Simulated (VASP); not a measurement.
Input of a VASP 6.6.1 run:

The input INCAR:

```
PREC = Accurate ; ENCUT = 520
EDIFF = 1E-6 ; ISMEAR = -1
SIGMA = 0.01 ; LREAL = Auto
LASPH = True ; NELM = 80
ALGO = Normal ; ISIF = 2
LWAVE = False ; LCHARG = False
GGA = PE ; NELECT = 104.0
NBANDS = 70
```

File KPOINTS:

```
Automatic mesh
0
Gamma
  4 4 4
```

The input POSCAR:

```
Li15CdO8
1.0
    0.0000000000      4.6100000000      4.6100000000
    4.6100000000      0.0000000000      4.6100000000
    4.6100000000      4.6100000000      0.0000000000
Cd Li O
1 15 8
Direct
    0.1250000000      0.1250000000      0.1250000000
    0.1254761563      0.1254761563      0.6245238437
    0.1254761563      0.6245238437      0.1254761563
    0.1254761563      0.6245238437      0.6245238437
    0.6245238437      0.1254761563      0.1254761563
    0.6245238437      0.1254761563      0.6245238437
    0.6245238437      0.6245238437      0.1254761563
    0.6250000000      0.6250000000      0.6250000000
    0.3750000000      0.3750000000      0.3750000000
    0.3912060373      0.3912060373      0.8587939627
    0.3912060373      0.8587939627      0.3912060373
    0.3912060373      0.8587939627      0.8587939627
    0.8587939627      0.3912060373      0.3912060373
    0.8587939627      0.3912060373      0.8587939627
    0.8587939627      0.8587939627      0.3912060373
    0.8750000000      0.8750000000      0.8750000000
   -0.0082162197     -0.0082162197     -0.0082162197
   -0.0082162197     -0.0082162197      0.5246486592
   -0.0082162197      0.5246486592     -0.0082162197
   -0.0020747532      0.5006915844      0.5006915844
    0.5246486592     -0.0082162197     -0.0082162197
    0.5006915844     -0.0020747532      0.5006915844
    0.5006915844      0.5006915844     -0.0020747532
    0.5006915844      0.5006915844      0.5006915844
```

Potentials or basis: VASP PAW PBE potentials, release 64 (Cd, Li_sv, O).

Command:

```bash
$ cat potpaw_PBE.64/Cd/POTCAR potpaw_PBE.64/Li_sv/POTCAR potpaw_PBE.64/O/POTCAR > POTCAR
$ mpirun -np 1 vasp_std > vasp.out
```

Question: Predict the band gap on the k mesh.

Answer: 3.88 eV, direct.

Question: Estimate the largest force.

Answer: 0.113 eV/Å.

Forces in eV/Å, atoms in the order of the input:
```
Cd   0.000  0.000  0.000
Li   0.000  0.000  0.014
Li   0.000  0.014  0.000
Li  -0.014  0.000  0.000
Li   0.014  0.000  0.000
Li   0.000 -0.014  0.000
Li   0.000  0.000 -0.014
Li   0.000  0.000  0.000
Li   0.000  0.000  0.000
Li   0.000  0.000 -0.021
Li   0.000 -0.021  0.000
Li   0.021  0.000  0.000
Li  -0.021  0.000  0.000
Li   0.000  0.021  0.000
Li   0.000  0.000  0.021
Li   0.000  0.000  0.000
O   -0.065 -0.065 -0.065
O    0.065  0.065 -0.065
O    0.065 -0.065  0.065
O   -0.003  0.003  0.003
O   -0.065  0.065  0.065
O    0.003 -0.003  0.003
O    0.003  0.003 -0.003
O   -0.003 -0.003 -0.003
```

Caveat: the cell carries a net charge on a neutralising background, which shifts energy and pressure; the cell is charged against a uniform background, so pressure and absolute levels hang on convention. A hybrid or GW would open this gap; PBE tends to underestimate it.

Time and hardware: the PBE single point behind this (24 atoms in its input) took 3.5 min (wall time) on one MPI rank of Intel Xeon Platinum 8488C (Sapphire Rapids). The host was shared with other jobs, which can slow a run.
